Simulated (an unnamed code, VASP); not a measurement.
# AlCo: VASP beside the unnamed code, part 2 of 2

Wanted: the spread between two codes on one cell, functional and k mesh. The cell is taken from a series of runs on this material, whose earlier steps may have relaxed, scaled, displaced or heated it; both programs get it as it stands.

VASP 6.6.1 and the unnamed code.

So far: Starting point; VASP: zone-centre phonons, LDA.

### Step 3. The unnamed code: zone-centre phonons, LDA

Level of this step: the unnamed code beside VASP: Kohn-Sham DFT, plane waves, LDA (unnamed code).

The unnamed code runs on its PAW soft_1 files.

The same cell, functional (in two slightly different forms), mesh and smearing now go to the unnamed code, which takes its cutoff from its data sets.

input.yaml

```yaml
crystal:
  lattice:
    - [2.8065484599, 0.0147190936, 0.0]
    - [0.0147190936, 2.8065484599, 0.0]
    - [0.0, 0.0, 2.7823850038]
  atoms:
    - { symbol: Al, position: [0.0, 0.0, 0.0] }
    - { symbol: Co, position: [0.5, 0.5, 0.5] }
kpoints:
  mp_grid: { grid: [16, 16, 16] }
hamiltonian:
  xc: lda
  pseudopotentials: { kind: paw, paw: { folder: soft_1 }, xc_functional: pbe }
scf:
  occupations: { method: methfessel_paxton, width: 0.2 }
output:
  eigenvalues: true
phonons:
  method: dfpt
```

On the command line:

```console
dft run input.yaml --threads 4 --pin off --max-ram 10240MiB --backend cpu --events-out ev --progress --plain --runs-dir out
```

Numbers of over 12 decimals in the logs are rounded to 6 here.

What it wrote:

```text
zone centre: on kpoints.mp_grid the ground state, and the responses unless they are solved on pairs of k-points, stand on 1170 of the mesh's 4096 k-points, reduced under 4 symmetry operations, with k and −k counted as one. Each operation leaves every solved displacement unchanged or reverses it
Engine: dft, aarch64-unknown-linux-gnu
Pseudopotentials: kind: paw
Pseudopotential: Al, paw, valence charge 3, recommended cutoff 420 eV (normal), soft_1/Al.paw
Pseudopotential: Co, paw, valence charge 17, recommended cutoff 420 eV (normal), soft_1/Co.paw
Functional definition: SPW92
  exchange = slater_x
  correlation = pw_c
Crystal: 2 atoms, lattice volume = 21.915 Å³
Basis set: ecut = 420 eV, 441 PW (Γ), exchange–correlation on 40×40×40 points (8 copies of the dense FFT grid, shifted against one another)
Bands: 14, of which v1, the nominal top of the filled ones, is band 10 counted from 1 (9 counted from 0)
Symmetry: 8 space group operations
k-points: 1170 of 4096 (irreducible under 4 space group operations)
Non-local potential: Al, projectors of the file, l = 0: 2, l = 1: 2, l = 2: 1
Non-local potential: Co, projectors of the file, l = 0: 3, l = 1: 2, l = 2: 3, l = 3: 1
PAW form: soft (Blöchl's): semilocal exchange-correlation on the pseudo side does not see the compensation charge
PAW frozen core: Al, regenerated for the run's functional, and the local potential with it (the file was generated under x = pbe(κ = 0.804, μ = 0.219515), c = pbe(β = 0.066725))
PAW frozen core: Co, regenerated for the run's functional, and the local potential with it (the file was generated under x = pbe(κ = 0.804, μ = 0.219515), c = pbe(β = 0.066725))
PAW one-centre angular grid: Al, 110 points (default); XC on 64 Gauss nodes
PAW one-centre angular grid: Co, 590 points (default); XC on 64 Gauss nodes
Initial density: superposition of atomic densities (chi_scale 0.1, normalization cell, long waves kept (reshape's long-wave potential 0.00 eV rms))
Initial wavefunctions: pseudopotential atomic-orbital guess
Functional: x = slater, c = lda
SCF iter   1: F=—  HF=-5577.249768 eV  |F-HF|=—  |Δ(HF+E_count)|=         —  Δρ=7.08e-2  dr2=9.73e-1  ethr=3.10e-3  ⟨swp⟩=4.1  Hψ=74487  notcnv=0
preconditioner: auto → none  [metal: Δε(μ)=0.009 eV  Ē_g=8.887 eV  σ=0.200 eV  W_gap=0.04  n_scr=6 (ndim 8)  ℏωp=27.5 eV  f_vac=0.000  D(μ)=0.89/eV (n_scr^D=6)  sad-step TF]
SCF iter   2: F=—  HF=-5577.211514 eV  |F-HF|=—  |Δ(HF+E_count)|=   3.83e-2  S|Δr|=    0.00e0  Δρ=7.86e-2  dr2=1.20e0  ethr=3.10e-3  ⟨swp⟩=1.0  Hψ=25740  notcnv=0
SCF iter   3: F=—  HF=-5577.007080 eV  |F-HF|=—  |Δ(HF+E_count)|=   2.04e-1  S|Δr|=    0.00e0  Δρ=1.41e-2  dr2=3.63e-2  ethr=3.10e-3  ⟨swp⟩=2.4  Hψ=24195  notcnv=0
SCF iter   4: F=—  HF=-5576.999158 eV  |F-HF|=—  |Δ(HF+E_count)|=   7.92e-3  S|Δr|=    0.00e0  Δρ=2.65e-3  dr2=1.14e-3  ethr=1.82e-4  ⟨swp⟩=1.1  Hψ=25151  notcnv=0  defer=20
SCF iter   5: F=—  HF=-5576.998878 eV  |F-HF|=—  |Δ(HF+E_count)|=   2.80e-4  S|Δr|=    0.00e0  Δρ=2.17e-4  dr2=5.86e-6  ethr=5.72e-6  ⟨swp⟩=2.3  Hψ=21078  notcnv=0  defer=20
SCF iter   6: F=—  HF=-5576.998870 eV  |F-HF|=—  |Δ(HF+E_count)|=   8.79e-6  S|Δr|=    0.00e0  Δρ=1.96e-5  dr2=4.05e-8  ethr=2.93e-8  ⟨swp⟩=2.0  Hψ=28129  notcnv=0  defer=20
SCF iter   7: F=—  HF=-5576.998869 eV  |F-HF|=—  |Δ(HF+E_count)|=   7.02e-7  S|Δr|=    0.00e0  Δρ=5.03e-6  dr2=1.46e-9  ethr=2.03e-10  ⟨swp⟩=2.0  Hψ=28498  notcnv=0  defer=20
SCF iter   8: F=—  HF=-5576.998869 eV  |F-HF|=—  |Δ(HF+E_count)|=   1.32e-9  S|Δr|=    0.00e0  Δρ=3.27e-7  dr2=1.76e-11  ethr=7.32e-12  ⟨swp⟩=2.2  Hψ=27806  notcnv=0  defer=20
SCF iter   9: F=-5576.998869 eV  HF=-5576.998869 eV  |F-HF|=9.09e-13  |Δ(HF+E_count)|=  1.27e-11  S|Δr|=    0.00e0  Δρ=3.23e-8  dr2=1.42e-13  ethr=1.00e-12  ⟨swp⟩=5.1  Hψ=66345  notcnv=0
SCF 1 converged in 9 iterations: F = -5576.998869 eV  dr2 = 1.42e-13
  greatest PAW one-centre occupation: 1.001 electrons in one spin orbital (limit 2), on the Co atom at site 1 (counted from 0), in its partial waves of l = 1
DFPT response loops at Γ: preconditioner auto → Kerker (q_TF=auto, 2.687 Å⁻¹) (partly filled bands, converged f_vac=0.000); β = 1.00, the filter's whole step (`scf.mixing.beta` (0.50) is not read by the response loops under this deck's `scf.mixing.preconditioner`; to damp them name `kerker` or `kerker_dos`, under which they read `scf.mixing.beta`, and type it under 1.00, their step now; both keys bind the ground state too); Broyden in place of MSR1
SCF converged after 9 iterations
Stability not checked: this state was not tested for a lower state beside it, because cold or Methfessel-Paxton smearing, or corrected tetrahedra, fill the levels in a way that the test cannot read (fill_not_monotonic; see scf.lower_state_search)
Free energy (F): -5576.998869 eV
Harris-Foulkes:  -5576.998869 eV  (|F-HF|=9.09e-13)
Internal energy: -5577.000444 eV  (E = F + TS)
E sigma→0 (E₀):  -5576.999263 eV
Entropy (-TS):   0.001576 eV (0.788 meV/atom)
Fermi energy:    15.104511 eV
Step filling:    the computed levels leave a gap of 0.0000 eV = 0.0 smearing widths at the electron count; against every level under it full and every level over it empty, smearing changes F+E_penalty+E_count by +0.579 meV and its σ→0 estimate by +0.185 meV
--- Per-component energies (eV) ---
  E_band       = -270.198281
  E_kinetic    = 324.585022
  E_local      = -3430.281332  (includes V_loc(G=0)·N_el)
  E_nonlocal   = 453.696390
  E_hartree    = 1551.575360
  E_xc         = -132.371336
  E_vxc        = -152.174863  (∫ρ·V_xc dr)
  E_paw        = -1958.934680  (= ΣΔE_a)
  E_vpaw       = -569.174204  (= ΣTr[D̂ρ^β])
  E_aug_tail   = -0.000031  (compensation charges beyond the density's cutoff)
  E_ewald      = -2385.743805
  E_core_change = 0.473968  (= ΣΔE_core)
  E_smearing   = 0.001576  (= −TS)
  E_closure    = -0.000000  (closes the sum)
  Σ components = -5576.998869   (vs F -5576.998869, Δ=0.00e0)
--- Band table (eV; the first three rows and the last of 1170) ---
  k-point 0: bands = [... 6 lower, 11.8485, 14.2007, 14.2214, 14.2546, 21.1616, 21.2217, 21.5173, 24.0717]
  k-point 1: bands = [... 6 lower, 11.8573, 14.1752, 14.2057, 14.2093, 20.7214, 21.2719, 21.3305, 24.0577]
  k-point 2: bands = [... 6 lower, 11.9228, 14.0486, 14.0852, 14.2200, 19.3330, 21.5914, 21.6459, 24.0163]
  k-point 1169: bands = [... 6 lower, 10.9346, 14.8351, 14.8691, 17.3953, 17.5027, 17.5548, 19.6272, 20.7372]
--- Phonons (Γ-DFPT): 4 representative perturbations + reference, on 1170 of 4096 k-points (Σ response iterations 12) ---
  k mesh reduced under 4 symmetry operations, with k and −k counted as one. Each operation leaves every solved displacement unchanged or reverses it
  ASR residual: 1.661e-5 → 0.000e0 eV/Å²; symmetrization residual: 1.504e-6 eV/Å²
  ASR residual per site (eV/Å²): 1.66e-6 1.66e-5
  Γ frequencies (cm⁻¹): 0.00 0.00 0.00 334.53 342.25 350.40
  non-analytic LO–TO correction: not included (Born effective charges unavailable; polar crystals: no LO–TO splitting at Γ)
```

It took 29 s on 4 threads of Arm Neoverse V2, shared host; peak memory 1.3 GiB.

Reading the cycles: dr2 is the Hartree energy of the density residual (eV), the measure of convergence; HF is the Harris–Foulkes estimate of the energy, which meets the free energy F at convergence.

### Step 4. Comparison

Known differences besides the potentials themselves: the two LDA forms differ slightly; the data sets hold 20 valence electrons in the unnamed code (on its PAW soft_1 files) and 12 in VASP; the cutoff is 420 eV in the unnamed code and 600 eV in VASP; VASP's log shows a relativistic correction to its local exchange, the unnamed code's none. Total energies have different zeros and are not compared.

The two programs side by side:

```
             quantity  unnamed  VASP  difference
optical mode 1 (cm⁻¹)   334.5  336.7     -0.65 %
optical mode 2 (cm⁻¹)   342.2  344.5     -0.64 %
optical mode 3 (cm⁻¹)   350.4  352.7     -0.65 %
```

Modes are paired by rising frequency, not by their patterns, so a pair may set unlike modes beside each other; they are those without the splitting of longitudinal modes.

### Step 5. Summary of results

| Property | Result |
| --- | --- |
| r.m.s. difference of the optical zone-centre modes, each program's sorted by frequency (zone-centre phonons, LDA) | 2.2 cm⁻¹ |
| difference in optical mode 3 (zone-centre phonons, LDA) | -0.7 % |

What this shows: The r.m.s. difference of the optical zone-centre modes, each program's sorted by frequency is 2.2 cm⁻¹ (zone-centre phonons, LDA). The data sets hold unlike numbers of valence electrons (20 in the unnamed code and 12 in VASP), so part of the differences may come from the potentials. Among the rows given in per cent, the largest difference of the zone-centre phonons, LDA pair is in optical mode 3, -0.7 %. How closely two codes agree says nothing of how well the functional describes the real material.

[Lines on the potential files, build, host, timing and source positions are cut from VASP's logs without a mark.]

[Logs are printed without paths, hosts, clocks, repeated set-up lines and the standing remarks that a program may print on its own settings, such as how far it seeks lower states.]

[Hosts, paths, dates, database ids (printed as entryN), source tags and the programs' standing remarks are cut or masked in the printed files.]

[VASP runs that did not converge can be left out without a line of their own.]
